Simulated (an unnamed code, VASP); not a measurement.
**Cross-check of NaI between VASP and the unnamed code**

Aim: how closely do two programs agree when they are given the same cell, functional and k mesh? The cell is taken from a series of runs on this material, whose earlier steps may have relaxed, scaled, displaced or heated it; both programs get it as it stands.

Method: plane waves, with VASP 6.6.1 beside it; HSE06, in the unnamed code.

### Step 1. Set-up

Symmetry: Fm-3m, No. 225, cubic system. The conventional cell has a = 6.528 Å, b = 6.528 Å, c = 6.528 Å, α = 90.00°, β = 90.00°, γ = 90.00°. Nearest to Na lie 6 I at 3.26 Å. Nearest to I lie 6 Na at 3.26 Å. Farther neighbours and most contacts between anions are not listed.

Coordinates:

```cif
data_structure
_symmetry_space_group_name_H-M 'P 1'
_symmetry_Int_Tables_number 1
_cell_length_a 4.6161
_cell_length_b 4.6161
_cell_length_c 4.6161
_cell_angle_alpha 60.000
_cell_angle_beta 60.000
_cell_angle_gamma 60.000
_cell_volume 69.55
loop_
_atom_site_label
_atom_site_type_symbol
_atom_site_fract_x
_atom_site_fract_y
_atom_site_fract_z
_atom_site_occupancy
Na1 Na 0.00000 0.00000 0.00000 1
I2 I 0.50000 0.50000 0.50000 1
```

### Step 2. The unnamed code: single point, HSE06

The unnamed code runs on its default PAW (the set named soft_2) files.

A single point takes one fixed geometry, so differences don't come from the geometry; what else differs is listed under the comparison.

input.yaml reads:

```yaml
crystal:
  lattice:
    - [0.0, 3.2640962164, 3.2640962164]
    - [3.2640962164, 0.0, 3.2640962164]
    - [3.2640962164, 3.2640962164, 0.0]
  atoms:
    - { symbol: Na, position: [0.0, 0.0, 0.0] }
    - { symbol: I, position: [0.5, 0.5, 0.5] }
kpoints:
  mp_grid: { grid: [4, 4, 4] }
  band_path:
    path:
      - [0.0, 0.0, 0.0]
      - [0.5, 0.0, 0.5]
      - [0.625, 0.25, 0.625]
      - [0.375, 0.375, 0.75]
      - [0.5, 0.5, 0.5]
      - [0.5, 0.25, 0.75]
    npoints: 1
hamiltonian:
  xc: hse06
scf:
  occupations: { method: fixed }
  n_extra_bands: 4
output:
  eigenvalues: true
```

On the command line:

```bash
dft run input.yaml --threads 3 --pin off --max-ram 92160MiB --backend cuda --events-out ev --progress --plain --runs-dir out --devices 1 --max-vram 13GiB
```

Numbers of over 12 decimals in the logs are rounded to 6 here.

The log of the run:

```text
scf.n_extra_bands = 4 over 13 filled bands (N_el = 26.0): the run solves 17 bands
GPUs: using 1 of 1 available (devices: 1).
Engine: dft, x86_64-unknown-linux-gnu
Pseudopotentials: kind: paw
Pseudopotential: Na, paw, valence charge 9, recommended cutoff 420 eV (normal), Na.paw
Pseudopotential: I, paw, valence charge 17, recommended cutoff 420 eV (normal), I.paw
Functional definition: HSE06
  parameter a = 0.25
  parameter omega = 0.11/bohr
  exchange = pbe_x - a*pbe_x_sr(omega) + a*exact_x_sr(omega)
  correlation = pbe_c
davidson cushion auto → on  (no smearing: the cushion is to keep the highest requested band from converging to the state above it; pin scf.eigensolver.cushion to override)
device memory: the entry about to start is reckoned to put 1.0 GiB on a device that reports 74.8 GiB free (of which the cap on the GPU budget leaves the run 13.0 GiB)
GPU FFT provider: cuFFT
GPU libraries: cuBLAS 13.8.2, cuFFT 12.4.0, cuSOLVER 12.3.4
Crystal: 2 atoms, lattice volume = 69.553 Å³
Basis set: ecut = 420 eV, 1363 PW (Γ)
Bands: 17, of which v1, the nominal top of the filled ones, is band 13 counted from 1 (12 counted from 0)
Symmetry: 48 space group operations
Space group: Fm-3m (ITA 225), of the structure as read, at distance tolerance 4.1e-5 Å
k-points: 8 of 64
Non-local potential: Na, projectors of the file, l = 0: 3, l = 1: 2, l = 2: 1
Non-local potential: I, projectors of the file, l = 0: 2, l = 1: 2, l = 2: 2, l = 3: 2
PAW form: soft (Blöchl's): semilocal exchange-correlation on the pseudo side does not see the compensation charge
PAW frozen core: Na, regenerated for the run's functional, and the local potential with it (the file was generated under x = pbe(κ = 0.804, μ = 0.219515), c = pbe(β = 0.066725))
PAW frozen core: I, regenerated for the run's functional, and the local potential with it (the file was generated under x = pbe(κ = 0.804, μ = 0.219515), c = pbe(β = 0.066725))
PAW one-centre angular grid: Na, 110 points (default); XC on 96 Gauss nodes
PAW one-centre angular grid: I, 590 points (default); XC on 96 Gauss nodes
Initial density: superposition of atomic densities (neutral atoms: chi_scale 0, normalization atom), corrected by the library's trained network
Initial wavefunctions: pseudopotential atomic-orbital guess
GPU buffer pool allocated for 32768 grid points (all kernels)
GPU transforms: local potential and band sums: pruned to the plane-wave sphere, on 30×32×32
Functional: x = pbe(κ = 0.804, μ = 0.219515), c = pbe(β = 0.066725), warm-up for x = pbe(κ = 0.804, μ = 0.219515) + 0.25 (exact − pbe) at short range (hse, ω = 0.207870 Å⁻¹), c = pbe(β = 0.066725); HSE06 as pw.x's `hse` composes it (authors' and Libxc's form: `xc: wpbeh`)
SCF iter   1: F=—  HF=-9001.879548 eV  |F-HF|=—  |Δ(HF+E_count)|=         —  Δρ=4.01e-4  dr2=1.57e-4  ethr=1.77e-3  ⟨swp⟩=2.0  Hψ=924  notcnv=0
preconditioner: auto → none  [insulator: Δε(μ)=3.573 eV  Ē_g=10.494 eV  n_scr=14 (ndim 8)  ℏωp=12.6 eV  f_vac=0.081]
iter 2 solved again at ethr=1.07e-8 eV; its pass at ethr=6.03e-7 eV (dr2=2.78e-6 eV) is discarded
SCF iter   2: F=-9001.879609 eV  HF=-9001.879580 eV  |F-HF|=2.91e-5  |Δ(HF+E_count)|=   3.19e-5  Δρ=9.70e-5  dr2=2.76e-6  ethr=1.07e-8  ⟨swp⟩=3.2  Hψ=809  notcnv=0  defer=1
SCF 1 stopped early in 2 iterations: F = -9001.879609 eV  dr2 = 2.76e-6
  greatest PAW one-centre occupation: 0.999 electrons in one spin orbital (limit 2), on the Na atom at site 0 (counted from 0), in its partial waves of l = 0
device memory: the entry about to start is reckoned to put 1.7 GiB on a device that reports 74.2 GiB free (of which the cap on the GPU budget leaves the run 13.0 GiB)
GPU FFT provider: cuFFT
GPU libraries: cuBLAS 13.8.2, cuFFT 12.4.0, cuSOLVER 12.3.4
Initial density: handed on by an earlier stage of this run
Initial wavefunctions: those handed on with the density
GPU buffer pool allocated for 32768 grid points (all kernels)
GPU transforms: local potential and band sums: pruned to the plane-wave sphere, on 30×32×32
Functional: x = pbe(κ = 0.804, μ = 0.219515) + 0.25 (exact − pbe) at short range (hse, ω = 0.207870 Å⁻¹), c = pbe(β = 0.066725); HSE06 as pw.x's `hse` composes it (authors' and Libxc's form: `xc: wpbeh`)
Exchange kernel: α = 0.2500, screened, ω = 0.2079 Å⁻¹, Wigner–Seitz truncation, v(0) = 1040.6003 eV·Å³, q-mesh 4×4×4, nearest image of the exchange supercell L = 18.46 Å, pair-density grid 18×18×18, without the augmentation charges, whose exchange is taken in its separable form by FFT convolution over the k-point mesh (sized by the pseudopotential files, 27×27×27 at the most), smooth part of the exact exchange by density-matrix convolution in up to 1.59 GiB of GPU memory as planned if the GPU has room (build and FFT work areas not counted)
Frozen-core exchange: fock
SCF iter   1: F=—  HF=-9006.879645 eV  |F-HF|=—  |Δ(HF+E_count)|=         —  Δρ=3.60e-3  dr2=5.47e-3  ethr=1.06e-7  ⟨swp⟩=7.5  Hψ=712  notcnv=0
preconditioner: auto → none  [insulator: Δε(μ)=4.571 eV  Ē_g=11.840 eV  n_scr=14 (ndim 8)  ℏωp=12.6 eV  f_vac=0.081]
SCF iter   2: F=—  HF=-9006.876823 eV  |F-HF|=—  |Δ(HF+E_count)|=   2.82e-3  Δρ=8.04e-4  dr2=5.73e-4  ethr=1.06e-7  ⟨swp⟩=4.1  Hψ=489  notcnv=0
SCF iter   3: F=—  HF=-9006.879234 eV  |F-HF|=—  |Δ(HF+E_count)|=   2.41e-3  Δρ=4.82e-4  dr2=1.12e-4  ethr=1.06e-7  ⟨swp⟩=4.1  Hψ=507  notcnv=0
SCF iter   4: F=—  HF=-9006.879228 eV  |F-HF|=—  |Δ(HF+E_count)|=   5.99e-6  Δρ=1.34e-4  dr2=9.20e-6  ethr=1.06e-7  ⟨swp⟩=3.0  Hψ=393  notcnv=0
SCF iter   5: F=-9006.879250 eV  HF=-9006.879250 eV  |F-HF|=2.70e-8  |Δ(HF+E_count)|=   2.18e-5  Δρ=2.53e-5  dr2=3.89e-7  ethr=2.84e-8  ⟨swp⟩=4.0  Hψ=383  notcnv=0
SCF 2 stopped early in 5 iterations: F = -9006.879250 eV  dr2 = 3.89e-7
hybrid outer 1: dexx = +2.548e-3 eV, tail = 8.68e-6 eV
GPU FFT provider: cuFFT
GPU libraries: cuBLAS 13.8.2, cuFFT 12.4.0, cuSOLVER 12.3.4
GPU buffer pool allocated for 32768 grid points (all kernels)
GPU transforms: local potential and band sums: pruned to the plane-wave sphere, on 30×32×32
Exchange kernel: α = 0.2500, screened, ω = 0.2079 Å⁻¹, Wigner–Seitz truncation, v(0) = 1040.6003 eV·Å³, q-mesh 4×4×4, nearest image of the exchange supercell L = 18.46 Å, pair-density grid 18×18×18, without the augmentation charges, whose exchange is taken in its separable form by FFT convolution over the k-point mesh (sized by the pseudopotential files, 27×27×27 at the most), smooth part of the exact exchange by density-matrix convolution in up to 1.59 GiB of GPU memory as planned if the GPU has room (build and FFT work areas not counted)
Frozen-core exchange: fock
SCF iter   1: F=—  HF=-9006.879154 eV  |F-HF|=—  |Δ(HF+E_count)|=         —  Δρ=4.53e-5  dr2=1.02e-6  ethr=1.67e-7  ⟨swp⟩=3.0  Hψ=327  notcnv=0
preconditioner: auto → none  [insulator: Δε(μ)=4.604 eV  Ē_g=11.837 eV  n_scr=14 (ndim 8)  ℏωp=12.6 eV  f_vac=0.090]
iter 2 solved again at ethr=4.56e-11 eV; its pass at ethr=3.70e-9 eV (dr2=1.18e-8 eV) is discarded
SCF iter   2: F=-9006.879153 eV  HF=-9006.879153 eV  |F-HF|=4.50e-9  |Δ(HF+E_count)|=   4.60e-7  Δρ=5.06e-6  dr2=2.27e-8  ethr=4.56e-11  ⟨swp⟩=3.8  Hψ=754  notcnv=0
SCF 3 converged in 2 iterations: F = -9006.879153 eV  dr2 = 2.27e-8
hybrid outer 2: dexx = +9.813e-8 eV, tail = 5.59e-8 eV, Δε = 3.05e-3 eV (about 3.21e-4 eV left of the loop's levels)
device memory: the entry about to start is reckoned to put 0.4 GiB on a device that reports 68.7 GiB free (of which the cap on the GPU budget leaves the run 13.0 GiB)
NSCF: frozen V_eff on 6 k-points
hybrid SCF converged: 2 outer / 7 inner (+2 warm-up), last move |dexx| = 9.81e-8 eV, tail = 5.59e-8 eV
Stability not checked: this state was not tested for a lower state beside it, because the functional holds exact exchange (a hybrid, or Hartree-Fock), whose exchange loop this test does not read (fock_operator; see scf.lower_state_search)
Free energy (F): -9006.879153 eV
Frozen-core exchange: fock
Harris-Foulkes:  -9006.879153 eV  (|F-HF|=4.50e-9)
Internal energy: -9006.879153 eV  (E = F + TS)
E sigma→0 (E₀):  -9006.879153 eV
Fermi energy:    2.105293 eV
--- Per-component energies (eV) ---
  E_band       = -685.286851
  E_kinetic    = 309.876714
  E_local      = -3384.067854  (includes V_loc(G=0)·N_el)
  E_nonlocal   = 24.745906
  E_hartree    = 1534.033495
  E_xc         = -134.912244
  E_vxc        = -143.352227  (∫ρ·V_xc dr)
  E_exx        = -93.215193  (= α·E_x^exact, valence–valence)
  E_paw        = -5024.256493  (= ΣΔE_a)
  E_vpaw       = -374.120304  (= ΣTr[D̂ρ^β])
  E_aug_tail   = -0.000042  (compensation charges beyond the density's cutoff)
  E_ewald      = -2238.692011
  E_core_change = -0.391433  (= ΣΔE_core)
  E_smearing   = -0.000000  (= −TS)
  E_closure    = -0.000000  (closes the sum)
  Σ components = -9006.879153   (vs F -9006.879153, Δ=-1.82e-12)
--- Band table (eV; the first three rows and the last of 8) ---
  k-point 0: bands = [... 9 lower, -9.7720, 2.1053, 2.1053, 2.1053, 6.7085, 11.1197, 11.1197, 11.1197]
  k-point 1: bands = [... 9 lower, -9.6128, 0.8102, 1.9558, 1.9558, 7.9961, 10.6389, 11.1623, 11.1623]
  k-point 2: bands = [... 9 lower, -9.4404, -0.1275, 1.8175, 1.8175, 8.1675, 10.6229, 10.6229, 11.9387]
  k-point 7: bands = [... 9 lower, -9.3474, 0.6643, 0.6643, 1.1708, 8.9570, 10.6022, 10.6022, 11.1001]
```

The job ended after 14 s (1 × NVIDIA H100 80GB HBM3 (shared by up to 6 runs) with 3 threads of AMD EPYC 7R13 (Zen 3), shared host; peak memory 1.1 GiB).

### Step 3. VASP: single point, HSE06

The same cell, functional and mesh now go to VASP, with its own data sets.

Lines of VASP's logs that name or quote its potential files are left out.

The run reads the wave functions of an earlier VASP run, which isn't shown here.

INCAR reads:

```
SYSTEM = NaI
PREC = Accurate
ENCUT = 400
EDIFF = 1E-06
NELM = 100
ISMEAR = 0
SIGMA = 0.01
LREAL = .FALSE.
ALGO = Normal
LHFCALC = .TRUE.
AEXX = 0.25
GGA = PE
HFSCREEN = 0.208
LASPH = .TRUE.
NBANDS = 13
PRECFOCK = Fast
LORBIT = 11
LWAVE = .FALSE.
LCHARG = .FALSE.
KPAR = 8
ISIF = 2
```

POSCAR reads:

```
NaI
1.0
    0.0000000000      3.2640962164      3.2640962164
    3.2640962164      0.0000000000      3.2640962164
    3.2640962164      3.2640962164      0.0000000000
Na I
1 1
Direct
    0.0000000000      0.0000000000      0.0000000000
    0.5000000000      0.5000000000      0.5000000000
```

KPOINTS reads:

```
Automatic mesh
0
Gamma
4 4 4
0 0 0
```

The projector-augmented-wave data sets are Na_pv and I (PBE family, release 64).

On the command line:

```bash
mpirun -np 8 vasp_std
```

The log of the run:

```text
[banner, memory and clock lines left out]
running    8 mpi-ranks, on    1 nodes
 distrk:  each k-point on    1 cores,    8 groups
 distr:  one band on    1 cores,    1 groups

 POSCAR found type information on POSCAR NaI
 POSCAR found :  2 types and       2 ions
|                                                                             |
|           W    W    AA    RRRRR   N    N  II  N    N   GGGG   !!!           |
|           W    W   A  A   R    R  NN   N  II  NN   N  G    G  !!!           |
|           W    W  A    A  R    R  N N  N  II  N N  N  G       !!!           |
|           W WW W  AAAAAA  RRRRR   N  N N  II  N  N N  G  GGG   !            |
|           WW  WW  A    A  R   R   N   NN  II  N   NN  G    G                |
|           W    W  A    A  R    R  N    N  II  N    N   GGGG   !!!           |
|                                                                             |
|     For optimal performance we recommend to set                             |
|       NCORE = 2 up to number-of-cores-per-socket                            |
|     NCORE specifies how many cores store one orbital (NPAR=cpu/NCORE).      |
|     This setting can greatly improve the performance of VASP for DFT.       |
|     The default, NCORE=1 might be grossly inefficient on modern             |
|     multi-core architectures or massively parallel machines. Do your        |
|     Unfortunately you need to use the default for GW and RPA                |
|     calculations (for HF NCORE is supported but not extensively tested      |
|     yet).                                                                   |
|                                                                             |

 LDA part: xc-table for (Slater+PW92), standard interpolation
 found WAVECAR, reading the header
 POSCAR, INCAR and KPOINTS ok, starting setup
 FFT: planning ... GRIDC
 FFT: planning ... GRID_SOFT
 FFT: planning ... GRID
 reading WAVECAR
 the WAVECAR file was read successfully
 initial charge from wavefunction
 entering main loop
       N       E                     dE             d eps       ncg     rms          rms(c)
DAV:   1    -0.625338518305E+01   -0.62534E+01   -0.33865E-01   208   0.471E+00    0.348E+00
DAV:   2    -0.625517403771E+01   -0.17889E-02   -0.11346E-02   223   0.128E+00    0.224E+00
DAV:   3    -0.625466033823E+01    0.51370E-03   -0.67828E-04   243   0.398E-01    0.134E+00
DAV:   4    -0.625450289183E+01    0.15745E-03   -0.98717E-05   248   0.128E-01    0.781E-01
DAV:   5    -0.625445316615E+01    0.49726E-04   -0.24630E-05   260   0.519E-02    0.455E-01
DAV:   6    -0.625443763124E+01    0.15535E-04   -0.76238E-06   218   0.240E-02    0.264E-01
DAV:   7    -0.625443372319E+01    0.39080E-05   -0.27585E-06   231   0.127E-02    0.154E-01
DAV:   8    -0.625443306226E+01    0.66093E-06   -0.92089E-07   180   0.724E-03
   1 F= -.62544331E+01 E0= -.62544331E+01  d E =-.155312E-21
```

OUTCAR, selected parts (step 3):

```text
ion  position               nearest neighbor table
   1  0.000  0.000  0.000-
   2  0.500  0.500  0.500-

  LATTYP: Found a face centered cubic cell.
 ALAT       =     6.5281924328

 Subroutine GETGRP returns: Found 48 space group operations
 (whereof 48 operations were pure point group operations)

The static configuration has the point symmetry O_h .

 Found      8 irreducible k-points:

   k-points           NKPTS =      8   k-points in BZ     NKDIM =     64   number of bands    NBANDS=     13

   dimension x,y,z NGX =    30 NGY =   30 NGZ =   30
   dimension x,y,z NGXF=    60 NGYF=   60 NGZF=   60

   ENCUT  =  400.0 eV  29.40 Ry    5.42 a.u.   7.53  7.53  7.53*2*pi/ulx,y,z

   NELECT =      14.0000    total number of electrons

 k-points in reciprocal lattice and weights: Automatic mesh
   0.00000000  0.00000000  0.00000000       0.016
   0.25000000  0.00000000  0.00000000       0.125
   0.50000000  0.00000000  0.00000000       0.062
   0.25000000  0.25000000  0.00000000       0.094
   0.50000000  0.25000000  0.00000000       0.375
  -0.25000000  0.25000000  0.00000000       0.188
   0.50000000  0.50000000  0.00000000       0.047
  -0.25000000  0.50000000  0.25000000       0.094

  exchange ACFDT corr.  =         0.00000000  see jH, gK, PRB 81, 115126

 average (electrostatic) potential at core
       1 -41.4667       2 -89.7849

 E-fermi :  -0.0135

 k-point     1 :       0.0000    0.0000    0.0000
  band No.  band energies     occupation
    ...
      3     -24.9031      2.00000
      4     -11.9688      2.00000
      5      -0.0783      2.00000
      6      -0.0783      2.00000
      7      -0.0783      2.00000
      8       4.5026      0.00000
      9       8.9257      0.00000
     10       8.9257      0.00000
     11       8.9257      0.00000
     12      10.8227      0.00000
    ...

 k-point     2 :       0.2500    0.0000    0.0000
  band No.  band energies     occupation
    ...
      3     -24.9034      2.00000
      4     -11.8106      2.00000
      5      -1.3727      2.00000
      6      -0.2272      2.00000
      7      -0.2272      2.00000
      8       5.7980      0.00000
      9       8.4516      0.00000
     10       8.9670      0.00000
     11       8.9670      0.00000
     12      10.5913      0.00000
    ...

 k-point     3 :       0.5000    0.0000    0.0000
  band No.  band energies     occupation
    ...
      3     -24.9034      2.00000
      4     -11.6395      2.00000
      5      -2.3083      2.00000
      6      -0.3651      2.00000
      7      -0.3651      2.00000
      8       5.9791      0.00000
      9       8.4299      0.00000
     10       8.4299      0.00000
     11       9.7500      0.00000
     12      11.3241      0.00000
    ...

  Total       -0.1502088     -0.1502088     -0.1502088     -0.0000000      0.0000000     -0.0000000
  in kB       -3.4600871     -3.4600871     -3.4600871     -0.0000000      0.0000000     -0.0000000
  external PRESSURE =      -3.4600871 kB  Pullay stress =       0.0000000 kB

  energy-cutoff  :      400.00
  volume of cell :       69.55
      direct lattice vectors                 reciprocal lattice vectors
     0.000000000  3.264096216  3.264096216    -0.153181759  0.153181759  0.153181759
     3.264096216  0.000000000  3.264096216     0.153181759 -0.153181759  0.153181759
     3.264096216  3.264096216  0.000000000     0.153181759  0.153181759 -0.153181759

 POSITION                                       TOTAL-FORCE (eV/Angst)
 -----------------------------------------------------------------------------------
      0.00000      0.00000      0.00000        -0.000000      0.000000     -0.000000
      3.26410      3.26410      3.26410         0.000000     -0.000000      0.000000
 -----------------------------------------------------------------------------------
    total drift:                               -0.000135     -0.000167     -0.000165

  FREE ENERGIE OF THE ION-ELECTRON SYSTEM (eV)
  ---------------------------------------------------
  free  energy   TOTEN  =        -6.2544330623 eV

  energy  without entropy=       -6.2544330623  energy(sigma->0) =       -6.25443306

 total charge
# of ion       s       p       d       tot
------------------------------------------
    1        0.036   5.976   0.000   6.012
    2        1.492   2.936   0.002   4.429
--------------------------------------------------
tot          1.528   8.911   0.002  10.442

[... 3 further parts left out ...]
```

The run ends at a pressure of -0.35 GPa.

### Step 4. Comparison

Known differences besides the potentials themselves: exact exchange at q = 0 is treated differently, which shows on coarse meshes; VASP keeps PBE cores, the unnamed code makes them for the functional; fixed occupations in the unnamed code, narrow Gaussian smearing in VASP; the data sets hold 26 valence electrons in the unnamed code (on its default PAW (the set named soft_2) files) and 14 in VASP; the cutoff is 420 eV in the unnamed code and 400 eV in VASP; VASP takes a coarser grid for exact exchange (PRECFOCK = Fast). Total energies have different zeros and are not compared.

Both answers:

| quantity | unnamed code | VASP | difference |
| --- | --- | --- | --- |
| gap on the k mesh (eV) | 4.603 | 4.581 | +0.022 |

A gap on the mesh is an upper bound, since the band edges may lie between its points.

### Step 5. Outcome

```json
{"difference in gap on the k mesh (single point, HSE06)": "0.022 eV"}
```

In words: The difference in gap on the k mesh is 0.022 eV (single point, HSE06), within the 0.08 eV picked in this series as the mark of a large difference. The data sets hold unlike numbers of valence electrons (26 in the unnamed code and 14 in VASP), so part of the differences may come from the potentials. Such differences can come from data sets, numerical settings and the points named under the comparisons, not from the functional's error against experiment.

[Lines on the potential files, build, host, timing and source positions are cut from VASP's logs without a mark.]

[Logs are printed without paths, hosts, clocks, repeated set-up lines and the standing remarks that a program may print on its own settings, such as how far it seeks lower states.]

[Hosts, paths, dates, database ids (printed as entryN), source tags and the programs' standing remarks are cut or masked in the printed files.]

[VASP runs that did not converge can be left out without a line of their own.]
